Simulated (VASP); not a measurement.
## LuN in VASP 6.6.1, single-point calculation

INCAR

```
LREAL = .FALSE.
LASPH = .TRUE.
NSW = 0
EDIFF = 1E-7
ISMEAR = -1
SIGMA = 0.02
IBRION = -1
ISPIN = 2
LWAVE = .FALSE.
MAGMOM = -1 1
ISIF = 2
GGA = PE
LCHARG = .FALSE.
PREC = Accurate
NBANDS = 14
NELM = 56
ENCUT = 520
```

KPOINTS

```
KPOINTS created by Atomic Simulation Environment
0
Gamma
10 10 10
0 0 0
```

POSCAR

```
Lu N
 1.0000000000000000
     0.0000000000000000    2.4610579916000002    2.3318877457000000
     2.4610579916000002    0.0000000000000000    2.3318877457000000
     2.4610579916000002    2.4610579916000002    0.0000000000000000
 Lu  N
   1   1
Cartesian
  0.0000000000000000  0.0000000000000000  0.0000000000000000
  2.4610579915999997  2.4610579915999997  2.3318877456999996
```

The recommended PBE PAW datasets give the neutral cell 14 valence electrons.

Command

```
mpirun -np 1 vasp_std
```

OSZICAR

```
N       E                     dE             d eps       ncg     rms          rms(c)
DAV:   1     0.447410627602E+02    0.44741E+02   -0.66195E+03  8418   0.117E+03
DAV:   2    -0.156770725763E+02   -0.60418E+02   -0.55661E+02  9724   0.438E+02
DAV:   3    -0.183656839551E+02   -0.26886E+01   -0.26742E+01  8160   0.744E+01
DAV:   4    -0.183792226219E+02   -0.13539E-01   -0.13530E-01  8232   0.322E+00
DAV:   5    -0.183793671993E+02   -0.14458E-03   -0.14457E-03  7648   0.255E-01    0.258E+01
DAV:   6    -0.165419179778E+02    0.18374E+01   -0.96934E+00  9216   0.301E+01    0.220E+01
DAV:   7    -0.164756596707E+02    0.66258E-01   -0.57489E-01  8828   0.787E+00    0.144E+01
DAV:   8    -0.164773353943E+02   -0.16757E-02   -0.73819E-02  8860   0.396E+00    0.274E+00
DAV:   9    -0.164749652188E+02    0.23702E-02   -0.55504E-03  8704   0.615E-01    0.745E-01
DAV:  10    -0.165134644972E+02   -0.38499E-01   -0.43221E-04  9062   0.281E-01    0.291E-01
DAV:  11    -0.164745988353E+02    0.38866E-01   -0.38057E+00  8584   0.102E+00    0.214E-01
DAV:  12    -0.164746828812E+02   -0.84046E-04   -0.15987E-04  8306   0.120E-01    0.804E-02
DAV:  13    -0.164746752636E+02    0.76175E-05   -0.21780E-05  9116   0.425E-02    0.496E-02
DAV:  14    -0.164746766361E+02   -0.13724E-05   -0.92503E-06  9176   0.356E-02    0.144E-02
DAV:  15    -0.164746770692E+02   -0.43314E-06   -0.44184E-06  9154   0.280E-02    0.453E-03
DAV:  16    -0.164746771011E+02   -0.31936E-07   -0.37446E-07  6920   0.531E-03
   1 F= -.16474677E+02 E0= -.16474663E+02  d E =-.279424E-04  mag=    -0.0000
```

It converged. Results: pressure -7.2 GPa; magnetic moment of the cell 0.00 μB.

On sound settings PBE gives a gap of 0.08 eV on its mesh and a pressure of -7.2 GPa for the intended cell.

The run took about 83 s on one core of a shared host (Intel Xeon Platinum 8488C) and held 0.23 GiB at most.
